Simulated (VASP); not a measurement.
# Hf2InC under strain

Aim: follow the pressure of Hf2InC through compression, expansion and shear. All runs use PBEsol. Left out of this account: 1 further run (self-consistent run: a reference on another mesh). The start is a computed cell from the Materials Project.

Program: VASP 6.6.1. Level of theory: PBEsol; plane waves and PAW (Hf_pv, In_d, C). Results are calculated unless marked as measured.

### 1. The starting structure

Symmetry: P6_3/mmc, No. 194, hexagonal system. Conventional cell: a = 3.310 Å, b = 3.310 Å, c = 14.773 Å, α = 90.00°, β = 90.00°, γ = 120.00°. Hf has 3 C at 2.26 Å and 3 Hf at 3.09 Å and 3 In at 3.13 Å nearest. Nearest to In lie 6 Hf at 3.13 Å and 6 In at 3.31 Å. Nearest to C lie 6 Hf at 2.26 Å. Farther neighbours are not listed.

### 2. Bands, cell as listed

Levels along the symmetry lines show where the bands peak and cross; KPOINTS_OPT computes them in the converged potential. PBEsol restores the gradient expansion of exchange and is tuned for the cells of solids.

INCAR

```
SYSTEM = Hf2InC
PREC = Accurate
ENCUT = 520
EDIFF = 1E-06
NELM = 100
ISMEAR = -1
SIGMA = 0.05
LREAL = .FALSE.
ALGO = Normal
GGA = PS
NBANDS = 57
LASPH = .TRUE.
LORBIT = 11
LWAVE = .FALSE.
LCHARG = .FALSE.
KPAR = 8
```

POSCAR

```
Hf2InC
1.0
    3.3100688318      0.0000000000      0.0000000000
   -1.6550344159      2.8666036966      0.0000000000
    0.0000000000      0.0000000000     14.7733884300
Hf In C
4 2 2
Direct
    0.6666666700      0.3333333300      0.5822616500
    0.3333333300      0.6666666700      0.0822616500
    0.3333333300      0.6666666700      0.4177383500
    0.6666666700      0.3333333300      0.9177383500
    0.6666666700      0.3333333300      0.2500000000
    0.3333333300      0.6666666700      0.7500000000
    0.0000000000      0.0000000000      0.5000000000
    0.0000000000      0.0000000000      0.0000000000
```

KPOINTS

```
Automatic mesh
0
Gamma
10 10 2
0 0 0
```

KPOINTS_OPT

```
Line mode
12
Line-mode
Reciprocal
  0.00000000   0.00000000   0.00000000 GAMMA
  0.50000000   0.00000000   0.00000000 M

  0.50000000   0.00000000   0.00000000 M
  0.33333333   0.33333333   0.00000000 K

  0.33333333   0.33333333   0.00000000 K
  0.00000000   0.00000000   0.00000000 GAMMA

  0.00000000   0.00000000   0.00000000 GAMMA
  0.00000000   0.00000000   0.50000000 A

  0.00000000   0.00000000   0.50000000 A
  0.50000000   0.00000000   0.50000000 L

  0.50000000   0.00000000   0.50000000 L
  0.33333333   0.33333333   0.50000000 H

  0.33333333   0.33333333   0.50000000 H
  0.00000000   0.00000000   0.50000000 A

  0.50000000   0.00000000   0.50000000 L
  0.50000000   0.00000000   0.00000000 M

  0.33333333   0.33333333   0.00000000 K
  0.33333333   0.33333333   0.50000000 H
```

PAW data sets: Hf_pv, In_d and C (PBE family, release 64).

Run with:

```console
$ mpirun -np 8 vasp_std
```

Log:

```text
[banner, memory and clock lines left out]
running    8 mpi-ranks, on    1 nodes
 distrk:  each k-point on    1 cores,    8 groups
 distr:  one band on    1 cores,    1 groups

 POSCAR found type information on POSCAR HfInC
 POSCAR found :  3 types and       8 ions
|                                                                             |
|           W    W    AA    RRRRR   N    N  II  N    N   GGGG   !!!           |
|           W    W   A  A   R    R  NN   N  II  NN   N  G    G  !!!           |
|           W    W  A    A  R    R  N N  N  II  N N  N  G       !!!           |
|           W WW W  AAAAAA  RRRRR   N  N N  II  N  N N  G  GGG   !            |
|           WW  WW  A    A  R   R   N   NN  II  N   NN  G    G                |
|           W    W  A    A  R    R  N    N  II  N    N   GGGG   !!!           |
|                                                                             |
|     For optimal performance we recommend to set                             |
|       NCORE = 2 up to number-of-cores-per-socket                            |
|     NCORE specifies how many cores store one orbital (NPAR=cpu/NCORE).      |
|     This setting can greatly improve the performance of VASP for DFT.       |
|     The default, NCORE=1 might be grossly inefficient on modern             |
|     multi-core architectures or massively parallel machines. Do your        |
|     Unfortunately you need to use the default for GW and RPA                |
|     calculations (for HF NCORE is supported but not extensively tested      |
|     yet).                                                                   |
|                                                                             |

|                                                                             |
|               ----> ADVICE to this user running VASP <----                  |
|                                                                             |
|     You enforced a specific xc type in the INCAR file but a different       |
|     [... a line on the potential file left out ...]
|     I HOPE YOU KNOW WHAT YOU ARE DOING!                                     |
|                                                                             |

 LDA part: xc-table for (Slater+PW92), standard interpolation
 POSCAR, INCAR and KPOINTS ok, starting setup
 FFT: planning ... GRIDC
 FFT: planning ... GRID_SOFT
 FFT: planning ... GRID
 WAVECAR not read
 entering main loop
       N       E                     dE             d eps       ncg     rms          rms(c)
DAV:   1     0.651796503101E+03    0.65180E+03   -0.34424E+04  3208   0.151E+03
DAV:   2     0.588628204590E+01   -0.64591E+03   -0.60277E+03  3232   0.430E+02
DAV:   3    -0.769337173360E+02   -0.82820E+02   -0.78064E+02  3696   0.136E+02
DAV:   4    -0.826260621409E+02   -0.56923E+01   -0.55947E+01  4320   0.325E+01
DAV:   5    -0.828642170238E+02   -0.23815E+00   -0.23770E+00  4424   0.674E+00    0.109E+02
DAV:   6    -0.734664816613E+02    0.93977E+01   -0.24373E+01  4209   0.199E+01    0.642E+01
DAV:   7    -0.736201143571E+02   -0.15363E+00   -0.66337E+00  3754   0.873E+00    0.189E+01
DAV:   8    -0.735641890799E+02    0.55925E-01   -0.54848E-01  3955   0.299E+00    0.406E+00
DAV:   9    -0.735430585975E+02    0.21130E-01   -0.10166E-01  3927   0.144E+00    0.179E+00
DAV:  10    -0.735419880661E+02    0.10705E-02   -0.19051E-02  4271   0.630E-01    0.725E-01
DAV:  11    -0.735418256599E+02    0.16241E-03   -0.26983E-03  4271   0.256E-01    0.576E-01
DAV:  12    -0.735418231194E+02    0.25405E-05   -0.25000E-04  4207   0.601E-02    0.496E-01
DAV:  13    -0.735417611643E+02    0.61955E-04   -0.53381E-04  4004   0.776E-02    0.163E-01
DAV:  14    -0.735417461397E+02    0.15025E-04   -0.69781E-05  3872   0.281E-02    0.533E-02
DAV:  15    -0.735417450270E+02    0.11127E-05   -0.85482E-06  3589   0.889E-03    0.119E-02
DAV:  16    -0.735417452768E+02   -0.24977E-06   -0.32561E-07  2196   0.297E-03
   1 F= -.73541745E+02 E0= -.73532402E+02  d E =-.186860E-01
 Start KPOINTS_OPT (optional k-point list driver)
k-point batch [1-28\108]
       N       E                     dE             ncg
DAV:   1     0.217433645384E+04   -0.57147E+05     3192
DAV:   2    -0.158156234599E+05   -0.17990E+05     3248
DAV:   3    -0.180194298606E+05   -0.22038E+04     3741
DAV:   4    -0.181644408178E+05   -0.14501E+03     4167
DAV:   5    -0.181711881228E+05   -0.67473E+01     4488
DAV:   6    -0.181713781339E+05   -0.19001E+00     4744
DAV:   7    -0.181713825052E+05   -0.43713E-02     4744
DAV:   8    -0.181713825801E+05   -0.74902E-04     4544
DAV:   9    -0.181713825817E+05   -0.15439E-05     3047
DAV:  10    -0.181713825820E+05   -0.32714E-06     2608
[...]
k-point batch [85-108\108]
       N       E                     dE             ncg
DAV:   1     0.218380905416E+04   -0.66129E+05     2761
DAV:   2    -0.128760268990E+05   -0.15060E+05     2800
DAV:   3    -0.147304745998E+05   -0.18544E+04     3134
DAV:   4    -0.148525695227E+05   -0.12209E+03     3608
DAV:   5    -0.148581418166E+05   -0.55723E+01     3848
DAV:   6    -0.148582853600E+05   -0.14354E+00     4047
DAV:   7    -0.148582879042E+05   -0.25442E-02     4024
DAV:   8    -0.148582879550E+05   -0.50809E-04     3816
DAV:   9    -0.148582879561E+05   -0.11246E-05     2560
DAV:  10    -0.148582879564E+05   -0.25825E-06     2080
```

The job ended after 2.7 min (8 MPI ranks of AMD EPYC 7R43, shared host; peak memory 4.1 GiB; 21 min of CPU time).

The logs omit lines about the potential files and the build; timing stands in the text.

From OUTCAR (step 2):

```text
ion  position               nearest neighbor table
   1  0.667  0.333  0.582-   7 2.26   7 2.26   7 2.26   3 3.09   3 3.09   3 3.09   6 3.13   6 3.13
                             6 3.13
   2  0.333  0.667  0.082-   8 2.26   8 2.26   8 2.26   4 3.09   4 3.09   4 3.09   5 3.13   5 3.13
                             5 3.13
   3  0.333  0.667  0.418-   7 2.26   7 2.26   7 2.26   1 3.09   1 3.09   1 3.09   5 3.13   5 3.13
                             5 3.13
   4  0.667  0.333  0.918-   8 2.26   8 2.26   8 2.26   2 3.09   2 3.09   2 3.09   6 3.13   6 3.13
                             6 3.13
   5  0.667  0.333  0.250-   2 3.13   3 3.13   2 3.13   3 3.13   2 3.13   3 3.13
   6  0.333  0.667  0.750-   1 3.13   4 3.13   1 3.13   4 3.13   1 3.13   4 3.13
   7  0.000  0.000  0.500-   1 2.26   3 2.26   3 2.26   1 2.26   1 2.26   3 2.26
   8  0.000  0.000  0.000-   2 2.26   4 2.26   2 2.26   4 2.26   4 2.26   2 2.26

  LATTYP: Found a hexagonal cell.
 ALAT       =     3.3100688318
 C/A-ratio  =     4.4631665324

 Subroutine GETGRP returns: Found 24 space group operations
 (whereof 12 operations were pure point group operations)

The static configuration has the point symmetry D_3d.
 The point group associated with its full space group is D_6h.

 Found     28 irreducible k-points:

   k-points           NKPTS =     28   k-points in BZ     NKDIM =     28   number of bands    NBANDS=     57

   dimension x,y,z NGX =    28 NGY =   28 NGZ =  112
   dimension x,y,z NGXF=    56 NGYF=   56 NGZF=  224

   ENCUT  =  520.0 eV  38.22 Ry    6.18 a.u.   6.15  6.15 27.47*2*pi/ulx,y,z

   NELECT =      74.0000    total number of electrons

 k-points in reciprocal lattice and weights: Automatic mesh
   0.00000000  0.00000000  0.00000000       0.005
   0.10000000  0.00000000  0.00000000       0.030
   0.20000000  0.00000000  0.00000000       0.030
   0.30000000  0.00000000  0.00000000       0.030
   0.40000000  0.00000000  0.00000000       0.030
   0.50000000  0.00000000  0.00000000       0.015
   0.10000000  0.10000000  0.00000000       0.030
   0.20000000  0.10000000  0.00000000       0.060
   0.30000000  0.10000000  0.00000000       0.060
[...]
0.40000000  0.20000000  0.50000000       0.030
   0.30000000  0.30000000  0.50000000       0.030

 average (electrostatic) potential at core
       1 -35.1871       2 -35.1871       3 -35.1871       4 -35.1871       5 -94.1202
       6 -94.1202       7 -47.6955       8 -47.6955

 E-fermi :   6.3997

 k-point     1 :       0.0000    0.0000    0.0000
  band No.  band energies     occupation
    ...
     30       3.5490      2.00000
     31       3.5687      2.00000
     32       3.5687      2.00000
     33       3.6638      2.00000
     34       4.6973      2.00000
     35       6.9117      0.00007
     36       7.4490      0.00000
     37       7.6348      0.00000
     38       7.6348      0.00000
     39       7.6489      0.00000
    ...

 k-point     2 :       0.1000    0.0000    0.0000
  band No.  band energies     occupation
    ...
     30       3.2953      2.00000
     31       3.5995      2.00000
     32       3.6161      2.00000
     33       4.3292      2.00000
     34       4.7232      2.00000
     35       6.9531      0.00003
     36       7.1608      0.00000
     37       7.1696      0.00000
     38       7.5453      0.00000
     39       7.8093      0.00000
    ...

 k-point     3 :       0.2000    0.0000    0.0000
  band No.  band energies     occupation
    ...
     32       3.7026      2.00000
     33       4.5434      2.00000
     34       5.0020      2.00000
     35       6.1768      1.97711
     36       6.2349      1.92866
     37       6.9707      0.00002
     38       7.5378      0.00000
     39       7.8290      0.00000
     40       8.2037      0.00000
     41       8.3297      0.00000
    ...

  Total       -2.6915329     -2.6915329     -2.3046344     -0.0000000      0.0000000      0.0000000
  in kB      -30.7627730    -30.7627730    -26.3407316     -0.0000000      0.0000000      0.0000000
  external PRESSURE =     -29.2887592 kB  Pullay stress =       0.0000000 kB

  energy-cutoff  :      520.00
  volume of cell :      140.18
      direct lattice vectors                 reciprocal lattice vectors
     3.310068832  0.000000000  0.000000000     0.302108521  0.174422436  0.000000000
    -1.655034416  2.866603697  0.000000000     0.000000000  0.348844872  0.000000000
     0.000000000  0.000000000 14.773388430     0.000000000  0.000000000  0.067689278

 POSITION                                       TOTAL-FORCE (eV/Angst)
 -----------------------------------------------------------------------------------
      1.65503      0.95553      8.60198         0.000000     -0.000000     -0.165042
     -0.00000      1.91107      1.21528         0.000000      0.000000     -0.165042
     -0.00000      1.91107      6.17141         0.000000      0.000000      0.165042
      1.65503      0.95553     13.55811         0.000000     -0.000000      0.165042
      1.65503      0.95553      3.69335        -0.000000      0.000000      0.000000
     -0.00000      1.91107     11.08004         0.000000     -0.000000      0.000000
      0.00000      0.00000      7.38669         0.000000      0.000000      0.000000
      0.00000      0.00000      0.00000         0.000000      0.000000      0.000000
 -----------------------------------------------------------------------------------
    total drift:                               -0.000008      0.000005     -0.000000

  FREE ENERGIE OF THE ION-ELECTRON SYSTEM (eV)
  ---------------------------------------------------
  free  energy   TOTEN  =       -73.5417452768 eV

  energy  without entropy=      -73.5230592299  energy(sigma->0) =      -73.53240225

 total charge
# of ion       s       p       d       tot
------------------------------------------
    1        0.315   6.532   1.670   8.517
    2        0.315   6.532   1.670   8.517
    3        0.315   6.532   1.670   8.517
    4        0.315   6.532   1.670   8.517
    5        0.908   0.766   9.839  11.513
    6        0.908   0.766   9.839  11.513
    7        0.866   1.535   0.000   2.401
    8        0.866   1.535   0.000   2.401
--------------------------------------------------
tot          4.807  30.732  26.357  61.895

[... 3 further parts left out ...]
```

Spin-orbit coupling is off here; with elements this heavy it splits and shifts levels by tenths of an eV or more. Harder data sets than Hf_pv exist (the GW ones), and pressures, volumes and forces can shift noticeably with them. The PAW data sets were made with PBE, which is usual practice but a small mismatch for other functionals. At this level the cell is under a tension of 2.9 GPa, so at these settings it is away from equilibrium.

This step gave:

```yaml
electronic_steps: 16
electrons: 74
bands: 57
irreducible_k_points: 28
symmetry_operations: 24
free_energy_toten: -73.5417 eV
energy_at_zero_smearing: -73.5324 eV
fermi_energy: 6.400 eV
pressure: -2.929 GPa
metallic: yes
```

Electronic bands along the path, in eV, zero at the Fermi level; # counts the bands kept:

```tsv
point	#11	#12	#13	#14	#15	#16	#17	#18
Γ	0.51	1.05	1.24	1.24	1.25	1.25	2.91	2.91
0.55 of the way	-0.84	-0.74	0.19	0.44	1.78	2.13	2.26	2.42
M	-1.67	-1.57	-0.94	-0.91	2.04	3.01	3.06	3.47
0.45 of the way	-1.29	-1.10	-0.93	-0.62	1.17	2.12	2.17	2.24
K	-1.01	-1.01	-1.01	-1.01	-0.03	1.54	1.71	1.71
0.45 of the way	-0.91	-0.24	0.03	0.38	0.59	1.45	2.21	2.29
Γ	0.51	1.05	1.24	1.24	1.25	1.25	2.91	2.91
0.45 of the way	0.60	1.00	1.24	1.24	1.25	1.25	2.93	2.93
A	0.83	0.83	1.24	1.24	1.24	1.24	3.00	3.00
0.55 of the way	-0.79	-0.79	0.30	0.30	2.00	2.00	2.26	2.26
L	-1.60	-1.60	-0.92	-0.92	2.54	2.54	3.27	3.27
0.45 of the way	-1.22	-1.22	-0.72	-0.72	1.48	1.48	2.33	2.33
H	-1.20	-1.20	-0.83	-0.83	0.67	0.67	1.64	1.64
0.55 of the way	-0.53	-0.53	0.60	0.60	1.13	1.13	2.50	2.50
A	0.83	0.83	1.24	1.24	1.24	1.24	3.00	3.00
jump to L	-1.60	-1.60	-0.92	-0.92	2.54	2.54	3.27	3.27
0.45 of the way	-1.64	-1.58	-0.94	-0.92	2.21	2.87	3.09	3.51
M	-1.67	-1.57	-0.94	-0.91	2.04	3.01	3.06	3.47
jump to K	-1.01	-1.01	-1.01	-1.01	-0.03	1.54	1.71	1.71
0.45 of the way	-1.14	-1.14	-0.89	-0.89	0.15	1.26	1.68	1.68
H	-1.20	-1.20	-0.83	-0.83	0.67	0.67	1.64	1.64
```

Of the projections kept (Hf, In, C), the largest for each band there; the rest of the weight can lie on other orbitals:

```tsv
point	#11	#12	#13	#14	#15	#16	#17	#18
Γ	Hf 0.90	Hf 0.98	Hf 1.00	Hf 1.00	Hf 1.00	Hf 1.00	Hf 0.97	Hf 0.97
M	Hf 0.99	Hf 0.97	Hf 0.67	Hf 0.68	Hf 0.82	Hf 0.77	Hf 0.76	Hf 0.70
K	Hf 0.76	Hf 0.76	In 0.56	In 0.56	Hf 0.95	Hf 0.86	Hf 0.74	Hf 0.74
Γ	Hf 0.90	Hf 0.98	Hf 1.00	Hf 1.00	Hf 1.00	Hf 1.00	Hf 0.97	Hf 0.97
A	Hf 0.94	Hf 0.94	Hf 1.00	Hf 1.00	Hf 1.00	Hf 1.00	Hf 0.98	Hf 0.98
L	Hf 0.97	Hf 0.97	Hf 0.67	Hf 0.67	Hf 0.78	Hf 0.78	Hf 0.75	Hf 0.75
```

Force by atom:

```tsv
atom	x (eV/Å)	y (eV/Å)	z (eV/Å)	size
Hf1	0.000	0.000	-0.165	0.165
Hf2	0.000	0.000	-0.165	0.165
Hf3	0.000	0.000	0.165	0.165
Hf4	0.000	0.000	0.165	0.165
In5	0.000	0.000	0.000	0.000
In6	0.000	0.000	0.000	0.000
C7	0.000	0.000	0.000	0.000
C8	0.000	0.000	0.000	0.000
```

There is no gap at this level.

(Part 1 of 4 ends here.)

[Lines on the potential files, build, host, timing and source positions are cut from VASP's logs without a mark.]

[Logs are printed without paths, hosts, clocks, repeated set-up lines and the standing remarks that a program may print on its own settings, such as how far it seeks lower states.]

[Hosts, paths, dates, database ids (printed as entryN), source tags and the programs' standing remarks are cut or masked in the printed files.]

[A measured line is paired with the nearest computed mode of its activity, which favours agreement.]

[In band tables of VASP the shares of atoms and orbitals are scaled to a sum of 1 inside the atoms' spheres.]
